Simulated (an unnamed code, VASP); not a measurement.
**InSe in two plane-wave programs**

One calculation is typed for both programs; each brings its own data sets. How far apart do they land? The structure shown is the end of the unnamed-code relaxation below.

Main program and level: unnamed code; plane waves, with VASP 6.6.1 beside it; PBE with D3(BJ).

### Step 1. The starting structure

The structure is trigonal, space group R3m (No. 160). Conventional cell: a = 4.027 Å, b = 4.027 Å, c = 25.401 Å, α = 90.00°, β = 90.00°, γ = 120.00°. Nearest to In lie 3 Se at 2.66 Å and 1 In at 2.80 Å. In has 3 Se at 2.66 Å and 1 In at 2.80 Å nearest. Nearest to Se lie 3 In at 2.66 Å. Se has 3 In at 2.66 Å nearest. Farther neighbours and most contacts between anions are not listed.

### Step 2. The unnamed code: relaxation, PBE with D3(BJ)

The unnamed code runs on its PAW soft_1 files.

This run makes the geometry at which the two programs are then compared.

Input file input.yaml:

```yaml
crystal:
  lattice:
    - [4.01662794, 0.0, 0.0]
    - [-2.00831397, 3.4785018336, 0.0]
    - [0.0, 0.0, 25.4014833]
  atoms:
    - { symbol: In, position: [0.0, 0.0, 0.9999656] }
    - { symbol: In, position: [0.0, 0.0, 0.8878102] }
    - { symbol: In, position: [0.6666667, 0.3333333, 0.333299] }
    - { symbol: In, position: [0.6666667, 0.3333333, 0.2211436] }
    - { symbol: In, position: [0.3333333, 0.6666667, 0.6666323] }
    - { symbol: In, position: [0.3333333, 0.6666667, 0.5544769] }
    - { symbol: Se, position: [0.0, 0.0, 0.3848649] }
    - { symbol: Se, position: [0.0, 0.0, 0.1696593] }
    - { symbol: Se, position: [0.6666667, 0.3333333, 0.7181982] }
    - { symbol: Se, position: [0.6666667, 0.3333333, 0.5029926] }
    - { symbol: Se, position: [0.3333333, 0.6666667, 0.0515316] }
    - { symbol: Se, position: [0.3333333, 0.6666667, 0.8363259] }
kpoints:
  mp_grid: { grid: [8, 8, 2] }
scf:
  occupations: { method: fermi_dirac, width: 0.02 }
hamiltonian:
  xc: pbe
  pseudopotentials: { kind: paw, paw: { folder: soft_1 } }
  dispersion: d3bj
basis:
  ecutwfc: 600
output:
  forces: true
  stress: true
relax:
  f_tol: 0.005
  max_steps: 70
  cell: { stress_tol: 0.02, p_target: 0, fix: [c, alpha, beta, gamma] }
```

Command:

```sh
dft run input.yaml --threads 4 --pin off --max-ram 10240MiB --backend cpu --events-out ev --progress --plain --runs-dir out
```

Numbers of over 12 decimals in the logs are rounded to 6 here.

Output:

```text
Warning: the atoms were moved onto the symmetric positions of the space group found under crystal.symmetry.tolerance 1.0e-5 (fractional; no operation is sought that the atoms, as they stand in a round, miss by more than twice it, and no atom is moved by as much as it), and the run uses the moved positions. Before a round's move an operation carried an atom to 1.76e-6 Å from where it should land, the largest such dist [...]
Warning: crystal.symmetry: narrowed to the stabiliser of the fixed cell quantities (relax.cell.fix) — unitary ops 18 → 6. The narrowing is safe, since a smaller group never makes results wrong: the run goes on under it, on as many k-points as the starting group would need, or more. Excluded: 12 operations that would move a fixed cell quantity at a test strain (relax.cell.fix fixes c, alpha, beta, gamma). The cell can leave their symmetry as it relaxes.
Engine: dft, aarch64-unknown-linux-gnu
Pseudopotentials: kind: paw
Pseudopotential: In, paw, valence charge 13, recommended cutoff 420 eV (normal), soft_1/In.paw
Pseudopotential: Se, paw, valence charge 16, recommended cutoff 420 eV (normal), soft_1/Se.paw
Functional definition: PBE
  parameter kappa = 0.804
  parameter beta = 0.066725
  exchange = pbe_x(kappa = kappa, mu = beta*pi^2/3)
  correlation = pbe_c(beta = beta)
Crystal: 12 atoms, lattice volume = 354.906 Å³
Basis set: ecut = 600 eV, 11693 PW (Γ), exchange–correlation on 72×72×432 points (8 copies of the dense FFT grid, shifted against one another)
Bands: 105, of which v1, the nominal top of the filled ones, is band 87 counted from 1 (86 counted from 0)
Symmetry: 6 space group operations
k-points: 42 of 128 (time reversal used)
Non-local potential: In, projectors of the file, l = 0: 2, l = 1: 2, l = 2: 2, l = 3: 1
Non-local potential: Se, projectors of the file, l = 0: 2, l = 1: 2, l = 2: 3, l = 3: 1
PAW form: soft (Blöchl's): semilocal exchange-correlation on the pseudo side does not see the compensation charge
[...]
SCF iter   2: F=—  HF=-66411.715556 eV  |F-HF|=—  |Δ(HF+E_count)|=   1.20e-1  Δρ=4.81e-3  dr2=5.00e-2  ethr=2.14e-4  ⟨swp⟩=3.1  Hψ=7832  notcnv=0
SCF iter   3: F=—  HF=-66411.709424 eV  |F-HF|=—  |Δ(HF+E_count)|=   6.13e-3  Δρ=1.04e-3  dr2=2.61e-3  ethr=2.87e-5  ⟨swp⟩=3.1  Hψ=9047  notcnv=0
SCF iter   4: F=—  HF=-66411.712261 eV  |F-HF|=—  |Δ(HF+E_count)|=   2.84e-3  Δρ=5.52e-4  dr2=1.03e-3  ethr=1.50e-6  ⟨swp⟩=2.0  Hψ=8820  notcnv=0
SCF iter   5: F=—  HF=-66411.712550 eV  |F-HF|=—  |Δ(HF+E_count)|=   2.89e-4  Δρ=7.67e-5  dr2=5.82e-5  ethr=5.91e-7  ⟨swp⟩=3.0  Hψ=6870  notcnv=0
SCF iter   6: F=—  HF=-66411.712573 eV  |F-HF|=—  |Δ(HF+E_count)|=   2.32e-5  Δρ=4.56e-5  dr2=8.73e-6  ethr=3.34e-8  ⟨swp⟩=2.0  Hψ=8064  notcnv=0
SCF iter   7: F=—  HF=-66411.712604 eV  |F-HF|=—  |Δ(HF+E_count)|=   3.08e-5  Δρ=1.80e-5  dr2=1.43e-6  ethr=5.02e-9  ⟨swp⟩=2.0  Hψ=8064  notcnv=0
SCF iter   8: F=—  HF=-66411.712606 eV  |F-HF|=—  |Δ(HF+E_count)|=   1.82e-6  Δρ=3.84e-6  dr2=7.27e-8  ethr=8.22e-10  ⟨swp⟩=2.0  Hψ=8064  notcnv=0
SCF iter   9: F=—  HF=-66411.712606 eV  |F-HF|=—  |Δ(HF+E_count)|=   1.12e-7  Δρ=1.94e-6  dr2=1.06e-8  ethr=4.18e-11  ⟨swp⟩=2.0  Hψ=8064  notcnv=0
SCF iter  10: F=—  HF=-66411.712606 eV  |F-HF|=—  |Δ(HF+E_count)|=   1.28e-8  Δρ=4.16e-7  dr2=8.00e-10  ethr=6.07e-12  ⟨swp⟩=2.0  Hψ=8064  notcnv=0
SCF iter  11: F=—  HF=-66411.712606 eV  |F-HF|=—  |Δ(HF+E_count)|=   1.48e-9  Δρ=1.12e-7  dr2=6.00e-11  ethr=1.00e-12  ⟨swp⟩=3.0  Hψ=6804  notcnv=0
SCF iter  12: F=-66411.712606 eV  HF=-66411.712606 eV  |F-HF|=1.46e-11  |Δ(HF+E_count)|=  1.02e-10  Δρ=4.51e-8  dr2=1.10e-11  ethr=1.00e-12  ⟨swp⟩=6.0  Hψ=17857  notcnv=0
SCF 3 converged in 12 iterations: F = -66411.712606 eV  dr2 = 1.10e-11
relax step   3: F+E_penalty+E_count = -66411.71260597 eV  Δ(F+E_penalty+E_count) = -2.035e-2 eV  max|allowed force component| = 6.767e-2 eV/Å  Δτ_max = 0.0336 Å  P = -0.243 GPa  Ω = 356.954 Å³  energy of the carried Pulay correction = -2.396e-5 eV  fix = [c, alpha, beta, gamma]  reactions: c -0.722 GPa; alpha -0.000, beta +0.000, gamma -0.000 GPa/rad  (12 SCF iters, accepted)
[...]
relax step   4: F+E_penalty+E_count = -66411.71379527 eV  Δ(F+E_penalty+E_count) = -1.189e-3 eV  max|allowed force component| = 4.346e-3 eV/Å  Δτ_max = 0.0061 Å  P = -0.189 GPa  Ω = 356.826 Å³  energy of the carried Pulay correction = -2.247e-5 eV  fix = [c, alpha, beta, gamma]  reactions: c -0.530 GPa; alpha +0.000, beta -0.000, gamma +0.000 GPa/rad  (5 SCF iters, dr2 threshold 2.86e-7 eV, accepted)
[...]
relax step   5: F+E_penalty+E_count = -66411.71381800 eV  Δ(F+E_penalty+E_count) = -2.273e-5 eV  max|allowed force component| = 4.368e-3 eV/Å  Δτ_max = 0.0000 Å  P = -0.189 GPa  Ω = 356.826 Å³  fix = [c, alpha, beta, gamma]  reactions: c -0.530 GPa; alpha +0.000, beta -0.000, gamma +0.000 GPa/rad  stress off target by 1.85e-2 GPa on what of the cell is left free  SCF on the basis re-selected at this cell (its energy is not comparable with the rows above)  (6 SCF iters)
basis re-selected at this cell: Δ(F+E_penalty+E_count) = -2.273e-5 eV, ΔP = -0.000 GPa vs the last step (what re-selecting the basis moved, of the pressure what is left beyond the Pulay correction that the steps carried, after the strain that the cell walked since its last selection, with what the two solves' SCF thresholds leave and, on support functions, any second-order correction that the steps lacked; it is no m [...]
SCF converged after 6 iterations
Free energy (F): -66411.713818 eV
Harris-Foulkes:  -66411.713818 eV  (|F-HF|=8.73e-11)
Internal energy: -66411.713818 eV  (E = F + TS)
E sigma→0 (E₀):  -66411.713818 eV
Entropy (-TS):   -0.000000 eV (-0.000 meV/atom)
Fermi energy:    7.107864 eV
--- Per-component energies (eV) ---
  E_band       = -2793.470399
  E_kinetic    = 1972.976889
  E_local      = -24828.865638  (includes V_loc(G=0)·N_el)
  E_nonlocal   = -163.112132
  E_hartree    = 12048.357618
  E_xc         = -1366.413200
  E_vxc        = -1075.913269  (∫ρ·V_xc dr)
  E_paw        = -38038.130360  (= ΣΔE_a)
  E_vpaw       = -2795.271112  (= ΣTr[D̂ρ^β])
  E_aug_tail   = -0.000396  (compensation charges beyond the density's cutoff)
  E_ewald      = -16032.994187
  E_disp       = -3.532412  (pairwise vdW)
  E_smearing   = -0.000000  (= −TS)
  E_closure    = 0.000000  (closes the sum)
  Σ components = -66411.713818   (vs F -66411.713818, Δ=0.00e0)
--- Forces (eV/Å), atoms counted from 1 ---
  atom   1  In     0.00000001    -0.00000001    -0.00436855
  atom   2  In    -0.00000001     0.00000000     0.00394639
  atom   3  In     0.00000001    -0.00000001    -0.00436855
  atom   4  In    -0.00000001     0.00000000     0.00394639
  atom   5  In     0.00000001    -0.00000001    -0.00436855
  atom   6  In    -0.00000001     0.00000000     0.00394639
  atom   7  Se     0.00000007    -0.00000004     0.00337983
  atom   8  Se    -0.00000007     0.00000004    -0.00295787
  atom   9  Se     0.00000007    -0.00000004     0.00337983
  atom  10  Se    -0.00000007     0.00000004    -0.00295787
  atom  11  Se     0.00000007    -0.00000004     0.00337983
  atom  12  Se    -0.00000007     0.00000004    -0.00295787
  max |Σ_I F_I| component: 5.94e-7 eV/Å
--- Stress (GPa, compression-positive) ---
       -0.018536      -0.000000       0.000000
       -0.000000      -0.018536      -0.000000
        0.000000      -0.000000      -0.529907
  P = ⅓ Tr σ = -0.1890 GPa (-1.890 kbar)
--- Relaxed structure (4 steps of the walk, 3 accepted, 1 SCFs on fresh bases) ---
  F+E_penalty+E_count = -66411.71381800 eV   max|allowed force component| = 4.368e-3 eV/Å   (the final SCF, on the basis selected at the relaxed cell)
  cell:  # Å, volume = 356.8263 Å³
    - [4.027482, 5.802559429108505e-19, 0]
    - [-2.013741, 3.487902, 0]
    - [0, 0, 25.4014833]
  atoms:
    - { symbol: In, position: [-1.1750983733228628e-8, 1.1750983733873917e-8, 0.999047] }
    - { symbol: In, position: [1.1744335583618744e-8, -1.1744335584273427e-8, 0.888743] }
    - { symbol: In, position: [0.666667, 0.333333, 0.332380] }
    - { symbol: In, position: [0.666667, 0.333333, 0.222076] }
    - { symbol: In, position: [0.333333, 0.666667, 0.665713] }
    - { symbol: In, position: [0.333333, 0.666667, 0.555409] }
    - { symbol: Se, position: [-1.223282847119835e-8, 1.223282847226157e-8, 0.383351] }
    - { symbol: Se, position: [1.2239476620808242e-8, -1.2239476621862062e-8, 0.171160] }
    - { symbol: Se, position: [0.666667, 0.333333, 0.716684] }
    - { symbol: Se, position: [0.666667, 0.333333, 0.504494] }
    - { symbol: Se, position: [0.333333, 0.666667, 0.050017] }
    - { symbol: Se, position: [0.333333, 0.666667, 0.837827] }
```

Together with a second run for the bands (not shown), it took 15 min on 4 threads of Arm Neoverse N1, shared host.

The column dr2 measures how far the density is from self-consistency, as an energy; F and HF (Harris–Foulkes) agree once it is small.

### Step 3. VASP: single point, PBE with D3(BJ)

The same cell, functional, mesh and smearing now go to VASP, with its own data sets.

Lines of VASP's logs that name or quote its potential files are left out.

Input file INCAR:

```
SYSTEM = InSe
PREC = Accurate
ENCUT = 500
EDIFF = 1E-06
NELM = 120
ISMEAR = -1
SIGMA = 0.02
LREAL = .FALSE.
ALGO = Normal
GGA = PE
IVDW = 12
NBANDS = 70
LORBIT = 11
LWAVE = .FALSE.
LCHARG = .FALSE.
ISIF = 2
LASPH = .TRUE.
GGA_COMPAT = .FALSE.
EFERMI = MIDGAP
KPAR = 2
```

Input file POSCAR:

```
InSe
1.0
    4.0274819382      0.0000000000      0.0000000000
   -2.0137409691      3.4879016718      0.0000000000
    0.0000000000      0.0000000000     25.4014833000
In Se
6 6
Direct
    0.9999999882      0.0000000118      0.9990465876
    0.9999999882      0.0000000118      0.8887426701
    0.6666666549      0.3333333451      0.3323799209
    0.6666666549      0.3333333451      0.2220760034
    0.3333333216      0.6666666784      0.6657132543
    0.3333333216      0.6666666784      0.5554093367
    0.9999999882      0.0000000118      0.3833505946
    0.9999999882      0.0000000118      0.1711601811
    0.6666666549      0.3333333451      0.7166839279
    0.6666666549      0.3333333451      0.5044935144
    0.3333333216      0.6666666784      0.0500172613
    0.3333333216      0.6666666784      0.8378268477
```

Input file KPOINTS:

```
Automatic mesh
0
Gamma
8 8 2
0 0 0
```

The projector-augmented-wave data sets are In_d and Se (PBE family, release 64).

Command:

```sh
mpirun -np 2 vasp_std
```

Output:

```text
[banner, memory and clock lines left out]
running    2 mpi-ranks, on    1 nodes
 distrk:  each k-point on    1 cores,    2 groups
 distr:  one band on    1 cores,    1 groups

 POSCAR found type information on POSCAR InSe
 POSCAR found :  2 types and      12 ions
 LDA part: xc-table for (Slater+PW92), standard interpolation
 POSCAR, INCAR and KPOINTS ok, starting setup
 FFT: planning ... GRIDC
 FFT: planning ... GRID_SOFT
 FFT: planning ... GRID
 WAVECAR not read
 entering main loop
       N       E                     dE             d eps       ncg     rms          rms(c)
DAV:   1     0.122431093413E+04    0.12243E+04   -0.48300E+04  2806   0.175E+03
DAV:   2     0.170555973558E+03   -0.10538E+04   -0.10230E+04  2808   0.478E+02
DAV:   3    -0.269722676978E+02   -0.19753E+03   -0.18897E+03  3266   0.210E+02
DAV:   4    -0.431276518399E+02   -0.16155E+02   -0.15927E+02  3376   0.584E+01
DAV:   5    -0.438404112082E+02   -0.71276E+00   -0.71078E+00  3794   0.120E+01    0.126E+01
DAV:   6    -0.425401716900E+02    0.13002E+01   -0.21795E+00  3792   0.167E+01    0.690E+00
DAV:   7    -0.425275868220E+02    0.12585E-01   -0.16408E+00  4088   0.555E+00    0.200E+00
DAV:   8    -0.425144708518E+02    0.13116E-01   -0.16497E-01  4044   0.328E+00    0.145E+00
DAV:   9    -0.425194988275E+02   -0.50280E-02   -0.36075E-02  3632   0.655E-01    0.428E-01
DAV:  10    -0.425191809897E+02    0.31784E-03   -0.37563E-03  3916   0.553E-01    0.156E-01
DAV:  11    -0.425196547196E+02   -0.47373E-03   -0.18088E-03  3528   0.183E-01    0.385E-02
DAV:  12    -0.425197030427E+02   -0.48323E-04   -0.10693E-04  4504   0.657E-02    0.316E-02
DAV:  13    -0.425197218130E+02   -0.18770E-04   -0.24920E-05  2928   0.190E-02    0.881E-03
DAV:  14    -0.425197237698E+02   -0.19568E-05   -0.19192E-06  2546   0.101E-02    0.362E-03
DAV:  15    -0.425197243499E+02   -0.58012E-06   -0.68351E-07  1984   0.713E-03
   1 F= -.46051136E+02 E0= -.46051136E+02  d E =-.214458E-06
```

[end of part 1 of 2]

[Lines on the potential files, build, host, timing and source positions are cut from VASP's logs without a mark.]

[Logs are printed without paths, hosts, clocks, repeated set-up lines and the standing remarks that a program may print on its own settings, such as how far it seeks lower states.]

[Hosts, paths, dates, database ids (printed as entryN), source tags and the programs' standing remarks are cut or masked in the printed files.]

[VASP runs that did not converge can be left out without a line of their own.]
